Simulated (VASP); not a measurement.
# NbAl3 (I4/mmm) in VASP: notebook, part 2 of 2

VASP 6.6.1. The steps go on from the part before.

## (3) Single point, PBEsol (Zr replaced by Nb, lengths x 0.988, strained)

The input, INCAR:

```
SYSTEM = NbAl3
PREC     = Accurate       ! precision mode
ENCUT    = 520            ! plane-wave cutoff, eV
EDIFF    = 1E-6           ! SCF threshold, eV
ISMEAR   = 0              ! smearing method
SIGMA    = 0.1            ! smearing width, eV
LREAL    = .False.        ! projectors in reciprocal space
LASPH    = .True.         ! aspherical terms in the spheres
NELM     = 100            ! most SCF steps
ALGO     = Normal         ! electronic algorithm
ISIF     = 2              ! what is computed and relaxed
LWAVE    = .False.        ! write WAVECAR
LCHARG   = .False.        ! write CHGCAR
GGA      = PS             ! functional
NBANDS   = 19             ! bands
```

The input, KPOINTS:

```
regular mesh
0
Gamma
  6 6 6
  0 0 0
```

The input, POSCAR:

```
NbAl3
1.0
   -1.9706739548      1.9706739548      4.2117926051
    1.9706739548     -1.9706739548      4.2117926051
    1.9706739548      1.9706739548     -4.2117926051
Nb Al
1 3
Direct
    0.0000000000      0.0000000000      0.0000000000
    0.5000000000      0.5000000000      0.0000000000
    0.7500000000      0.2500000000      0.5000000000
    0.2500000000      0.7500000000      0.5000000000
```

Potentials or basis: VASP PAW PBE potentials, release 64 (Nb_sv, Al).

Run with:

```sh
$ cat potpaw_PBE.64/Nb_sv/POTCAR potpaw_PBE.64/Al/POTCAR > POTCAR
$ mpirun -np 1 vasp_std > vasp.out
```

OUTCAR:

```text
SYSTEM = NbAl3
   PREC = Accurate
   ENCUT = 520
   EDIFF = 1E-6
   ISMEAR = 0
   LREAL = .False.
   LASPH = .True.
   NELM = 100
   ISIF = 2
   GGA = PS

 ion  position               nearest neighbor table
   1  0.000  0.000  0.000-   2 2.79   2 2.79   2 2.79   2 2.79   4 2.88   3 2.88   4 2.88   4 2.88
                             3 2.88   3 2.88   4 2.88   3 2.88
   2  0.500  0.500  0.000-   1 2.79   1 2.79   1 2.79   1 2.79   4 2.88   3 2.88   4 2.88   3 2.88
                             4 2.88   4 2.88   3 2.88   3 2.88
   3  0.750  0.250  0.500-   4 2.79   4 2.79   4 2.79   4 2.79   2 2.88   1 2.88   2 2.88   1 2.88
                             2 2.88   2 2.88   1 2.88   1 2.88
   4  0.250  0.750  0.500-   3 2.79   3 2.79   3 2.79   3 2.79   2 2.88   1 2.88   2 2.88   2 2.88
                             1 2.88   1 2.88   2 2.88   1 2.88

  LATTYP: Found a body centered tetragonal cell.
 ALAT       =     3.9413479096
 C/A-ratio  =     2.1372346221

  Lattice vectors:

 A1 = (  -1.9706739548,   1.9706739548,   4.2117926051)
 A2 = (   1.9706739548,  -1.9706739548,   4.2117926051)
 A3 = (   1.9706739548,   1.9706739548,  -4.2117926051)

Analysis of symmetry for initial positions (statically):
=====================================================================
 Subroutine PRICEL returns:
 Original cell was already a primitive cell.

 Routine SETGRP: Setting up the symmetry group for a
 body centered tetragonal supercell.

 Subroutine GETGRP returns: Found 16 space group operations
 (whereof 16 operations were pure point group operations)
 out of a pool of 16 trial point group operations.

The static configuration has the point symmetry D_4h.

Analysis of symmetry for dynamics (positions and initial velocities):
=====================================================================
 Subroutine PRICEL returns:
 Original cell was already a primitive cell.

 Routine SETGRP: Setting up the symmetry group for a
 body centered tetragonal supercell.

 Subroutine GETGRP returns: Found 16 space group operations
 (whereof 16 operations were pure point group operations)
 out of a pool of 16 trial point group operations.

The dynamic configuration has the point symmetry D_4h.

 Subroutine INISYM returns: Found 16 space group operations
 (whereof 16 operations are pure point group operations),
 and found     1 'primitive' translations

----------------------------------------------------------------------------------------

                                     Primitive cell

  volume of cell :      65.4269

  direct lattice vectors                    reciprocal lattice vectors
    -1.970673955  1.970673955  4.211792605     0.000000000  0.253720307  0.118714297
     1.970673955 -1.970673955  4.211792605     0.253720307  0.000000000  0.118714297
     1.970673955  1.970673955 -4.211792605     0.253720307  0.253720307  0.000000000

  length of vectors
     5.050377077  5.050377077  5.050377077     0.280119757  0.280119757  0.358814699

  position of ions in fractional coordinates (direct lattice)
     0.000000000  0.000000000  0.000000000
     0.500000000  0.500000000  0.000000000
     0.750000000  0.250000000  0.500000000
     0.250000000  0.750000000  0.500000000

  ion indices of the primitive-cell ions
   primitive index   ion index
                 1           1
                 2           2
                 3           3
                 4           4

[... 30 lines left out ...]
  0.333333  0.000000  0.000000      8.000000
  0.500000 -0.000000  0.000000      4.000000
  0.166667  0.166667  0.000000      8.000000
  0.333333  0.166667  0.000000     16.000000
[... 16 lines left out ...]
 -0.333333 -0.333333  0.166667      8.000000
 -0.166667 -0.333333  0.166667      8.000000
 [... further k-points ...]
   k-points           NKPTS =     30   k-points in BZ     NKDIM =     30   number of bands    NBANDS=     19
   number of dos      NEDOS =    301   number of ions     NIONS =      4
   total plane-waves  NPLWV =  64000
   dimension x,y,z NGX =    40 NGY =   40 NGZ =   40
   dimension x,y,z NGXF=    80 NGYF=   80 NGZF=   80
   ions per type =               1   3
   NGX,Y,Z   is equivalent  to a cutoff of  13.17, 13.17, 13.17 a.u.
   NGXF,Y,Z  is equivalent  to a cutoff of  26.33, 26.33, 26.33 a.u.
 SYSTEM =  NbAl3
   PREC   = accura    normal or accurate (medium, high low for compatibility)
   ISTART =      0    job   : 0-new  1-cont  2-samecut
   ICHARG =      2    charge: 1-file 2-atom 10-const
   ISPIN  =      1    spin polarized calculation?
   LNONCOLLINEAR =      F non collinear calculations
   LSORBIT =      F    spin-orbit coupling
   LASPH  =      T    aspherical Exc in radial PAW
   ENCUT  =  520.0 eV  38.22 Ry    6.18 a.u.   9.39  9.39  9.39*2*pi/ulx,y,z
   NELM   =    100;   NELMIN=  2; NELMDL= -5     # of ELM steps
   EDIFF  = 0.1E-05   stopping-criterion for ELM
   LREAL  =      F    real-space projection
   EDIFFG = 0.1E-04   stopping-criterion for IOM
   NSW    =      0    number of steps for IOM
   IBRION =     -1    ionic relax: 0-MD 1-quasi-New 2-CG
   NFREE  =      0    steps in history (QN), initial steepest desc. (CG)
   ISIF   =      2    stress and relaxation
   ISYM   =      2    0-nonsym 1-usesym 2-fastsym
   POTIM  = 0.5000    time-step for ionic-motion
   TEBEG  =    0.0;   TEEND  =   0.0 temperature during run
   PSTRESS=    0.0 pullay stress
   NELECT =      22.0000    total number of electrons
   NUPDOWN=      -1.0000    fix difference up-down
   EMIN   =  10.00;   EMAX   =-10.00  energy-range for DOS
   EFERMI =   0.00;   METHOD = LEGACY
   ISMEAR =     0;   SIGMA  =   0.10  broadening in eV -4-tet -1-fermi 0-gaus
   EFERMI_NEDOS =   21; number of points for ismear=-14 and -15
   IALGO  =     38    algorithm
   IMIX   =      4    mixing-type and parameters
     AMIX     =   0.40;   BMIX     =  1.00
     AMIX_MAG =   1.60;   BMIX_MAG =  1.00
  volume/ion in A,a.u.               =      16.36       110.38
  Fermi-wavevector in a.u.,A,eV,Ry     =   1.138405  2.151274 17.632694  1.295966
  Thomas-Fermi vector in A             =   2.275110
   LORBIT       =      0    0 simple, 1 ext, 2 COOP (PROOUT), +10 PAW based schemes
   GGA     = PS    functional components
   LHFCALC =     F    Hartree Fock is set to
   AEXX    =    0.0000 exact exchange contribution
   IVDW    =     0    specifies the selected vdW correction
   LEPSILON=     F    determine dielectric tensor
   LRPA    =     F    only Hartree local field effects (RPA)
 non-spin polarized calculation
 Gauss-broadening in eV      SIGMA  =   0.10
  energy-cutoff  :      520.00
  volume of cell :       65.43
 maximum number of plane-waves:      1787
 NGX is ok and might be reduce to    40
   NGX = 19   NGY = 19   NGZ = 19

 number of electron      22.0000000 magnetization

 Free energy of the ion-electron system (eV)
  ---------------------------------------------------
  ext. energy  EPLUGINS =         0.00000000
  ---------------------------------------------------
  free energy    TOTEN  =       -24.81163707 eV

  energy without entropy =      -24.80963784  energy(sigma->0) =      -24.81063745

 E-fermi :   9.0370     XC(G=0): -11.0197

 val. band max:        9.0319601750   @ k =   0.0000   0.0000   0.0000
 cond. band min:       9.0788342561   @ k =  -0.1667  -0.1667   0.1667
 fundamental gap:      0.0468740810
 Fermi energy:         9.0369681035

 k-point     1 :       0.0000    0.0000    0.0000
  band No.  band energies     occupation
      1     -45.4699      2.00000
      2     -21.6687      2.00000
      3     -21.6687      2.00000
      4     -21.4751      2.00000
      5      -1.1489      2.00000
      6       5.6676      2.00000
[... 505 lines left out ...]
      6       3.4915      2.00000
[... 11 lines left out ...]
     18      15.0924      0.00000
     19      16.2151      0.00000

 [... further k-points ...]

------------------------ aborting loop because EDIFF is reached ----------------------------------------

  FORCE on cell =-STRESS in cart. coord.  units (eV):
  Direction    XX          YY          ZZ          XY          YZ          ZX
  --------------------------------------------------------------------------------------
  -------------------------------------------------------------------------------------
  Total       -3.5611601     -3.5611601      0.5241034      0.0000000      0.0000000      0.0000000
  in kB      -87.2058374    -87.2058374     12.8342657      0.0000000      0.0000000      0.0000000
  external PRESSURE =     -53.8591363 kB  Pullay stress =       0.0000000 kB

 VOLUME and BASIS-vectors are now :
 -----------------------------------------------------------------------------
  energy-cutoff  :      520.00
  volume of cell :       65.43
      direct lattice vectors                 reciprocal lattice vectors
    -1.970673955  1.970673955  4.211792605     0.000000000  0.253720307  0.118714297
     1.970673955 -1.970673955  4.211792605     0.253720307  0.000000000  0.118714297
     1.970673955  1.970673955 -4.211792605     0.253720307  0.253720307  0.000000000

 POSITION                                       TOTAL-FORCE (eV/Angst)
 -----------------------------------------------------------------------------------
      0.00000      0.00000      0.00000        -0.000000     -0.000000     -0.000000
      0.00000      0.00000      4.21179        -0.000000     -0.000000     -0.000000
      0.00000      1.97067      2.10590        -0.000000      0.000000     -0.000000
      1.97067      0.00000      2.10590         0.000000      0.000000      0.000000
 -----------------------------------------------------------------------------------
    total drift:                               -0.000000     -0.000000      0.000000

  FREE ENERGIE OF THE ION-ELECTRON SYSTEM (eV)
  ---------------------------------------------------
  free  energy   TOTEN  =       -24.8116370659 eV

  energy  without entropy=      -24.8096378407  energy(sigma->0) =      -24.81063745
```

Wall time 44 s (1 thread of Intel Xeon Platinum 8375C at 2.90GHz (Ice Lake), shared host); peak memory 0.24 GiB.

What came out:

| Quantity | Value |
| --- | --- |
| Free energy | -24.8116 eV |
| Pressure | -5.4 GPa |
| Band gap on the k mesh | zero (bands 11 and 12 overlap by 0.22 eV) |

Caveat: the cell differs from its parent crystal (Zr replaced by Nb, lengths x 0.988, strained); the cell stands under tension; the PAW data sets were made with another functional, which shifts forces and pressure a little.
